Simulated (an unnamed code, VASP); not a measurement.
# Al36Ga13N48 (start site: Ga_i (6-fold void)): VASP beside the unnamed code, part 3 of 3

Wanted: the spread between two codes on one cell, functional and k mesh. Of the first pair: The structure shown is the start of the unnamed-code relaxation below; VASP solves that cell, so the two are compared at the walk's first step.

VASP 6.6.1 and the unnamed code.

So far. Step 3 (VASP: single point, PBEsol, start cell, pair 1): The run ends at a pressure of -0.93 GPa, with forces up to 12 eV/Å. Step 6 (VASP: single point, PBEsol, relaxed atoms in a fixed …): The run ends at a pressure of -2.90 GPa, with forces up to 0.039 eV/Å.

## 8. The unnamed code: relaxation, PBEsol

Level of this step: the unnamed code beside VASP: Kohn-Sham DFT, plane waves, PBEsol (unnamed code).

The two programs are compared at the cell with which this relaxation starts, whose forces are those of its first step.

The structure compared here is the start of the unnamed-code relaxation; VASP solves that cell, so the two are compared at the walk's first step.

File input.yaml:

```yaml
crystal:
  lattice:
    - [10.08692036, 0.0, 0.00025278]
    - [0.0, 9.39015678, 0.0]
    - [-0.00644816, 0.0, 10.83601904]
  atoms:
    - { symbol: Al, position: [0.25011429, 0.16666667, 0.08366547] }
    - { symbol: Al, position: [0.00045975, 0.16666667, 0.41740262] }
    - { symbol: Al, position: [0.00054363, 0.0, 0.16584607] }
    - { symbol: Ga, position: [0.24970976, 0.0, 0.33310101] }
    - { symbol: "N", position: [0.05558729, 0.0, 0.33316331] }
    - { symbol: "N", position: [0.06122767, 0.16666667, 0.08357752] }
    - { symbol: "N", position: [0.31256195, 0.16666667, 0.42009678] }
    - { symbol: "N", position: [0.31159516, 0.0, 0.16314772] }
    - { symbol: Al, position: [0.25011429, 0.16666667, 0.58366547] }
    - { symbol: Al, position: [0.00045975, 0.16666667, 0.91740262] }
    - { symbol: Al, position: [0.00054363, 0.0, 0.66584607] }
    - { symbol: Ga, position: [0.24970976, 0.0, 0.83310101] }
    - { symbol: "N", position: [0.05558729, 0.0, 0.83316331] }
    - { symbol: "N", position: [0.06122767, 0.16666667, 0.58357752] }
    - { symbol: "N", position: [0.31256195, 0.16666667, 0.92009678] }
    - { symbol: "N", position: [0.31159516, 0.0, 0.66314772] }
    - { symbol: Al, position: [0.25011429, 0.5, 0.08366547] }
    - { symbol: Al, position: [0.00045975, 0.5, 0.41740262] }
    - { symbol: Al, position: [0.00054363, 0.33333333, 0.16584607] }
    - { symbol: Ga, position: [0.24970976, 0.33333333, 0.33310101] }
    - { symbol: "N", position: [0.05558729, 0.33333333, 0.33316331] }
    - { symbol: "N", position: [0.06122767, 0.5, 0.08357752] }
    - { symbol: "N", position: [0.31256195, 0.5, 0.42009678] }
    - { symbol: "N", position: [0.31159516, 0.33333333, 0.16314772] }
    - { symbol: Al, position: [0.25011429, 0.5, 0.58366547] }
    - { symbol: Al, position: [0.00045975, 0.5, 0.91740262] }
    - { symbol: Al, position: [0.00054363, 0.33333333, 0.66584607] }
    - { symbol: Ga, position: [0.24970976, 0.33333333, 0.83310101] }
    - { symbol: "N", position: [0.05558729, 0.33333333, 0.83316331] }
    - { symbol: "N", position: [0.06122767, 0.5, 0.58357752] }
    - { symbol: "N", position: [0.31256195, 0.5, 0.92009678] }
    - { symbol: "N", position: [0.31159516, 0.33333333, 0.66314772] }
    - { symbol: Al, position: [0.25011429, 0.83333333, 0.08366547] }
    - { symbol: Al, position: [0.00045975, 0.83333333, 0.41740262] }
    - { symbol: Al, position: [0.00054363, 0.66666667, 0.16584607] }
    - { symbol: Ga, position: [0.24970976, 0.66666667, 0.33310101] }
    - { symbol: "N", position: [0.05558729, 0.66666667, 0.33316331] }
    - { symbol: "N", position: [0.06122767, 0.83333333, 0.08357752] }
    - { symbol: "N", position: [0.31256195, 0.83333333, 0.42009678] }
    - { symbol: "N", position: [0.31159516, 0.66666667, 0.16314772] }
    - { symbol: Al, position: [0.25011429, 0.83333333, 0.58366547] }
    - { symbol: Al, position: [0.00045975, 0.83333333, 0.91740262] }
    - { symbol: Al, position: [0.00054363, 0.66666667, 0.66584607] }
    - { symbol: Ga, position: [0.24970976, 0.66666667, 0.83310101] }
    - { symbol: "N", position: [0.05558729, 0.66666667, 0.83316331] }
    - { symbol: "N", position: [0.06122767, 0.83333333, 0.58357752] }
    - { symbol: "N", position: [0.31256195, 0.83333333, 0.92009678] }
    - { symbol: "N", position: [0.31159516, 0.66666667, 0.66314772] }
    - { symbol: Al, position: [0.75011429, 0.16666667, 0.08366547] }
    - { symbol: Al, position: [0.50045975, 0.16666667, 0.41740262] }
    - { symbol: Al, position: [0.50054363, 0.0, 0.16584607] }
    - { symbol: Ga, position: [0.74970976, 0.0, 0.33310101] }
    - { symbol: "N", position: [0.55558729, 0.0, 0.33316331] }
    - { symbol: "N", position: [0.56122767, 0.16666667, 0.08357752] }
    - { symbol: "N", position: [0.81256195, 0.16666667, 0.42009678] }
    - { symbol: "N", position: [0.81159516, 0.0, 0.16314772] }
    - { symbol: Al, position: [0.75011429, 0.16666667, 0.58366547] }
    - { symbol: Al, position: [0.50045975, 0.16666667, 0.91740262] }
    - { symbol: Al, position: [0.50054363, 0.0, 0.66584607] }
    - { symbol: Ga, position: [0.74970976, 0.0, 0.83310101] }
    - { symbol: "N", position: [0.55558729, 0.0, 0.83316331] }
    - { symbol: "N", position: [0.56122767, 0.16666667, 0.58357752] }
    - { symbol: "N", position: [0.81256195, 0.16666667, 0.92009678] }
    - { symbol: "N", position: [0.81159516, 0.0, 0.66314772] }
    - { symbol: Al, position: [0.75011429, 0.5, 0.08366547] }
    - { symbol: Al, position: [0.50045975, 0.5, 0.41740262] }
    - { symbol: Al, position: [0.50054363, 0.33333333, 0.16584607] }
    - { symbol: Ga, position: [0.74970976, 0.33333333, 0.33310101] }
    - { symbol: "N", position: [0.55558729, 0.33333333, 0.33316331] }
    - { symbol: "N", position: [0.56122767, 0.5, 0.08357752] }
    - { symbol: "N", position: [0.81256195, 0.5, 0.42009678] }
    - { symbol: "N", position: [0.81159516, 0.33333333, 0.16314772] }
    - { symbol: Al, position: [0.75011429, 0.5, 0.58366547] }
    - { symbol: Al, position: [0.50045975, 0.5, 0.91740262] }
    - { symbol: Al, position: [0.50054363, 0.33333333, 0.66584607] }
    - { symbol: Ga, position: [0.74970976, 0.33333333, 0.83310101] }
    - { symbol: "N", position: [0.55558729, 0.33333333, 0.83316331] }
    - { symbol: "N", position: [0.56122767, 0.5, 0.58357752] }
    - { symbol: "N", position: [0.81256195, 0.5, 0.92009678] }
    - { symbol: "N", position: [0.81159516, 0.33333333, 0.66314772] }
    - { symbol: Al, position: [0.75011429, 0.83333333, 0.08366547] }
    - { symbol: Al, position: [0.50045975, 0.83333333, 0.41740262] }
    - { symbol: Al, position: [0.50054363, 0.66666667, 0.16584607] }
    - { symbol: Ga, position: [0.74970976, 0.66666667, 0.33310101] }
    - { symbol: "N", position: [0.55558729, 0.66666667, 0.33316331] }
    - { symbol: "N", position: [0.56122767, 0.83333333, 0.08357752] }
    - { symbol: "N", position: [0.81256195, 0.83333333, 0.42009678] }
    - { symbol: "N", position: [0.81159516, 0.66666667, 0.16314772] }
    - { symbol: Al, position: [0.75011429, 0.83333333, 0.58366547] }
    - { symbol: Al, position: [0.50045975, 0.83333333, 0.91740262] }
    - { symbol: Al, position: [0.50054363, 0.66666667, 0.66584607] }
    - { symbol: Ga, position: [0.74970976, 0.66666667, 0.83310101] }
    - { symbol: "N", position: [0.55558729, 0.66666667, 0.83316331] }
    - { symbol: "N", position: [0.56122767, 0.83333333, 0.58357752] }
    - { symbol: "N", position: [0.81256195, 0.83333333, 0.92009678] }
    - { symbol: "N", position: [0.81159516, 0.66666667, 0.66314772] }
    - { symbol: Ga, position: [0.404496, 0.166667, 0.25014] }
  host:
    repeats: [2, 3, 2]
    atoms:
      - { symbol: Al, position: [0.50022857, 0.5, 0.16733093] }
      - { symbol: Al, position: [0.00091951, 0.5, 0.83480524] }
      # ... 6 more atoms of the perfect host
total_charge: 1
basis:
  ecutwfc: 420
  xc_grid: 2
hamiltonian:
  xc: pbesol
kpoints:
  mp_grid: { grid: [1, 1, 1], shift: [0.25, 0.25, 0.25] }
scf:
  occupations: { method: fixed }
  max_iter: 80
output:
  forces: true
  charged_corrections:
    epsilon: [4.99, 4.79, 4.8]
    static_epsilon: [9.98, 8.63, 8.67]
    defect_position: [0.404496, 0.166667, 0.25014]
relax:
  f_tol: 0.02
  max_steps: 80
  random_displacement: { amplitude: 0.05, seed: 1190 }
checkpoint:
  write: "../qp1.relax.run"
  compress: false
  write_wavefunctions: true
  write_every: 100000
```

On the command line:

```
> dft run input.yaml --threads 4 --pin off --max-ram 14131MiB --backend cpu --events-out ev --progress --plain --runs-dir out
```

Numbers of over 12 decimals in the logs are rounded to 6 here.

What it wrote:

```text
[...]
Crystal: 97 atoms, lattice volume = 1026.364 Å³
Basis set: ecut = 420 eV, 20007 PW (Γ), exchange–correlation on 144×128×150 points (8 copies of the dense FFT grid, shifted against one another)
Bands: 355, of which v1, the nominal top of the filled ones, is band 258 counted from 1 (257 counted from 0)
Symmetry: 1 space group operations
k-points: 1
[...]
SCF iter   1: F=—  HF=-85827.763196 eV  |F-HF|=—  |Δ(HF+E_count)|=         —  Δρ=1.07e-2  dr2=1.78e0  ethr=1.77e-3  ⟨swp⟩=4.0  Hψ=1184  notcnv=0  defer=95
[...]
- { symbol: Ga, position: [0.747418, 0.664142, 0.333617] }
[...]
- { symbol: Al, position: [0.748616, 0.830795, 0.586864] }
    - { symbol: Al, position: [0.501313, 0.835885, 0.920841] }
    - { symbol: Al, position: [0.500988, 0.666019, 0.667955] }
    - { symbol: Ga, position: [0.748490, 0.665472, 0.833016] }
    - { symbol: N, position: [0.554929, 0.668651, 0.835126] }
    - { symbol: N, position: [0.560346, 0.832174, 0.586572] }
    - { symbol: N, position: [0.812777, 0.833828, 0.915202963367] }
    - { symbol: N, position: [0.812184, 0.665107, 0.664878] }
    - { symbol: Ga, position: [0.385006, 0.099502, 0.217431] }
```

Elapsed: 5.9 min, on 4 threads of Arm Neoverse V1, shared host; peak memory 2.2 GiB.

## 9. VASP: single point, PBEsol, start cell, pair 3

The same cell, functional and mesh now go to VASP, with its own data sets.

File INCAR:

```
SYSTEM = Al36Ga13N48
PREC = Accurate
ENCUT = 520
EDIFF = 1E-06
NELM = 120
ISMEAR = 0
SIGMA = 0.01
LREAL = Auto
ALGO = Normal
GGA = PS
NELECT = 516
NBANDS = 328
LORBIT = 11
LWAVE = .FALSE.
LCHARG = .FALSE.
ISIF = 2
ISYM = 0
LASPH = .TRUE.
GGA_COMPAT = .FALSE.
EFERMI = MIDGAP
NCORE = 2
```

File POSCAR:

```
Al36Ga13N48
1.0
   10.0869203595      0.0000000000      0.0002527838
    0.0000000000      9.3901567821      0.0000000000
   -0.0064481587      0.0000000000     10.8360190400
Al Ga N
36 13 48
Direct
    0.2499348576      0.1673558852      0.0790929600
    0.9989768766      0.1716463353      0.4165275312
    0.0016536444      0.9976218714      0.1698437014
    0.2506934297      0.1641239902      0.5796476183
[... 2 atom lines left out ...]
    0.2541711654      0.4970169411      0.0842571194
[... 1 atom line left out ...]
    0.0036718578      0.3374633751      0.1658981094
[... 3 atom lines left out ...]
    0.2469184148      0.8369048763      0.0853553856
[... 5 atom lines left out ...]
    0.7466621993      0.1631000457      0.0848520340
    0.4960362703      0.1642876723      0.4176934900
    0.5041613725      0.0030844000      0.1641728895
[... 1 atom line left out ...]
    0.5034827874      0.1632992969      0.9196080859
    0.4962619005      0.9975260264      0.6667434347
[... 1 atom line left out ...]
    0.4997811399      0.5052238328      0.4180349487
    0.5015975337      0.3347530902      0.1701841975
[... 4 atom lines left out ...]
    0.5032062393      0.8374469333      0.4159730415
    0.4984288156      0.6676231447      0.1699350101
[... 1 atom line left out ...]
    0.4994433340      0.8385268939      0.9170267893
[... 1 atom line left out ...]
    0.2486783545      0.0051266450      0.3323052613
[... 1 atom line left out ...]
    0.2507191461      0.3281448938      0.3326623559
[... 3 atom lines left out ...]
    0.7499054161      0.0003094730      0.3284982633
[... 1 atom line left out ...]
    0.7545509465      0.3344496874      0.3333206825
[... 3 atom lines left out ...]
    0.4068375006      0.1712896853      0.2508417665
    0.0532051396      0.9992184369      0.3371514518
    0.0617717437      0.1614424589      0.0843123643
    0.3115778960      0.1717510194      0.4211160225
    0.3115389370      0.9951730305      0.1612004595
[... 2 atom lines left out ...]
    0.3133376219      0.1625509601      0.9172599971
    0.3082582712      0.0018027388      0.6661795306
    0.0603304883      0.3323191585      0.3341776843
[... 1 atom line left out ...]
    0.3076517189      0.5007225235      0.4201798847
    0.3084644945      0.3303945900      0.1606334410
[... 2 atom lines left out ...]
    0.3122333025      0.4952656391      0.9180071607
    0.3119466174      0.3280863218      0.6638618037
[... 2 atom lines left out ...]
    0.3131838103      0.8304408735      0.4162665104
    0.3117045637      0.6615867173      0.1617685609
[... 2 atom lines left out ...]
    0.3129020935      0.8353038380      0.9243719364
[... 1 atom line left out ...]
    0.5513924553      0.9971644776      0.3330847430
    0.5574300790      0.1664833758      0.0806142078
    0.8081566240      0.1650728562      0.4184922243
    0.8117380357      0.0018354326      0.1674771703
[... 1 atom line left out ...]
    0.5659342264      0.1676725998      0.5847360472
[... 2 atom lines left out ...]
    0.5551608841      0.3292118621      0.3302685840
    0.5609556681      0.5046129804      0.0812866050
[... 1 atom line left out ...]
    0.8071417057      0.3324590923      0.1650244394
[... 5 atom lines left out ...]
    0.5608417013      0.8296469570      0.0802671373
[... 5 atom lines left out ...]
    0.8079195247      0.6630942533      0.6631198916
```

File KPOINTS:

```
Points of the shifted mesh
1
Reciprocal
 0.2500000000  0.2500000000  0.2500000000 1
```

Potentials, in the order of the species: Al, Ga_d and N (PBE family, release 64).

On the command line:

```
> mpirun -np 8 vasp_std
```

What it wrote:

```text
[... set-up lines as in an earlier step ...]
 entering main loop
       N       E                     dE             d eps       ncg     rms          rms(c)
DAV:   1     0.757880922931E+04    0.75788E+04   -0.18677E+05   656   0.203E+03
DAV:   2     0.143674113017E+04   -0.61421E+04   -0.57427E+04   672   0.601E+02
DAV:   3    -0.564697269428E+03   -0.20014E+04   -0.18484E+04   920   0.253E+02
DAV:   4    -0.806582938694E+03   -0.24189E+03   -0.23825E+03   896   0.946E+01
DAV:   5    -0.820933509238E+03   -0.14351E+02   -0.14273E+02  1048   0.263E+01BRMIX: very serious problems
 the old and the new charge density differ
 old charge density:   517.00000 new  516.00000
    0.555E+01
DAV:   6    -0.717179390141E+03    0.10375E+03   -0.37011E+02  1192   0.623E+01    0.190E+01
DAV:   7    -0.718670816718E+03   -0.14914E+01   -0.43124E+01   824   0.144E+01    0.132E+01
DAV:   8    -0.718096372253E+03    0.57444E+00   -0.66820E+00  1024   0.165E+01    0.279E+00
DAV:   9    -0.717893929224E+03    0.20244E+00   -0.11266E+00  1016   0.107E+01    0.947E-01
[...]
DAV:  19    -0.717926733440E+03    0.21523E-05   -0.68866E-06   544   0.342E-02    0.146E-02
DAV:  20    -0.717926733382E+03    0.57778E-07   -0.10526E-05   792   0.322E-02    0.274E-03
DAV:  21    -0.717926733895E+03   -0.51305E-06   -0.56057E-06   632   0.148E-02
   1 F= -.71792673E+03 E0= -.71792673E+03  d E =0.000000E+00
```

Parts of OUTCAR (step 9):

```text
  FREE ENERGIE OF THE ION-ELECTRON SYSTEM (eV)
  ---------------------------------------------------
  free  energy   TOTEN  =      -717.9267338950 eV

  energy  without entropy=     -717.9267338950  energy(sigma->0) =     -717.92673390
```

The run ends at a pressure of 3.46 GPa, with forces up to 7.9 eV/Å.

## 10. Side by side

Forces on 8 of the 97 atoms, those with the largest forces and the largest differences (eV/Å; atoms numbered as in POSCAR):

```tsv
atom	unnamed code x, y, z	VASP x, y, z
Al1	-2.025, -1.041, -2.504	-2.024, -1.042, -2.498
Al20	4.986, 0.040, 6.057	5.002, 0.040, 6.070
Al21	2.223, -4.602, -2.063	2.219, -4.611, -2.061
Al27	3.913, 5.079, -4.445	3.926, 5.091, -4.473
Ga37	-1.942, -3.299, 1.213	-1.962, -3.320, 1.223
Ga39	-2.716, 4.089, 1.284	-2.748, 4.107, 1.310
Ga49	-4.515, -1.633, -1.164	-4.485, -1.668, -1.197
N82	0.871, 2.020, 1.994	0.890, 2.041, 2.022
```

The forces differ by 9.7 meV/Å r.m.s., which is 0.8 % of the r.m.s. force of 1.152 eV/Å (both taken over all components). The cell carries a charge of +1 e against a uniform background, so its pressure also hangs on how the neutralising background is counted, and in a defect's cell a gap may be the spacing between its levels.

## 11. Results

* r.m.s. force difference (single point, PBEsol, start cell, pair 1): 0.77 % of the r.m.s. force
* difference in gap on the k mesh (single point, PBEsol, relaxed atoms in a fixed cell, pair 2): 0.013 eV
* r.m.s. force difference (single point, PBEsol, relaxed atoms in a fixed cell, pair 2): 7.7 meV/Å
* r.m.s. force difference (single point, PBEsol, start cell, pair 3): 0.84 % of the r.m.s. force

In words: The r.m.s. force difference is 7.7 meV/Å (single point, PBEsol, relaxed atoms in a fixed cell, pair 2), within the 12 meV/Å picked in this series as the mark of a large difference. 2 further pairs of this series are not shown here. Such differences can come from data sets, numerical settings and the points named under the comparisons, not from the functional's error against experiment.

[Lines on the potential files, build, host, timing and source positions are cut from VASP's logs without a mark.]

[Logs are printed without paths, hosts, clocks, repeated set-up lines and the standing remarks that a program may print on its own settings, such as how far it seeks lower states.]

[Hosts, paths, dates, database ids (printed as entryN), source tags and the programs' standing remarks are cut or masked in the printed files.]

[VASP runs that did not converge can be left out without a line of their own.]
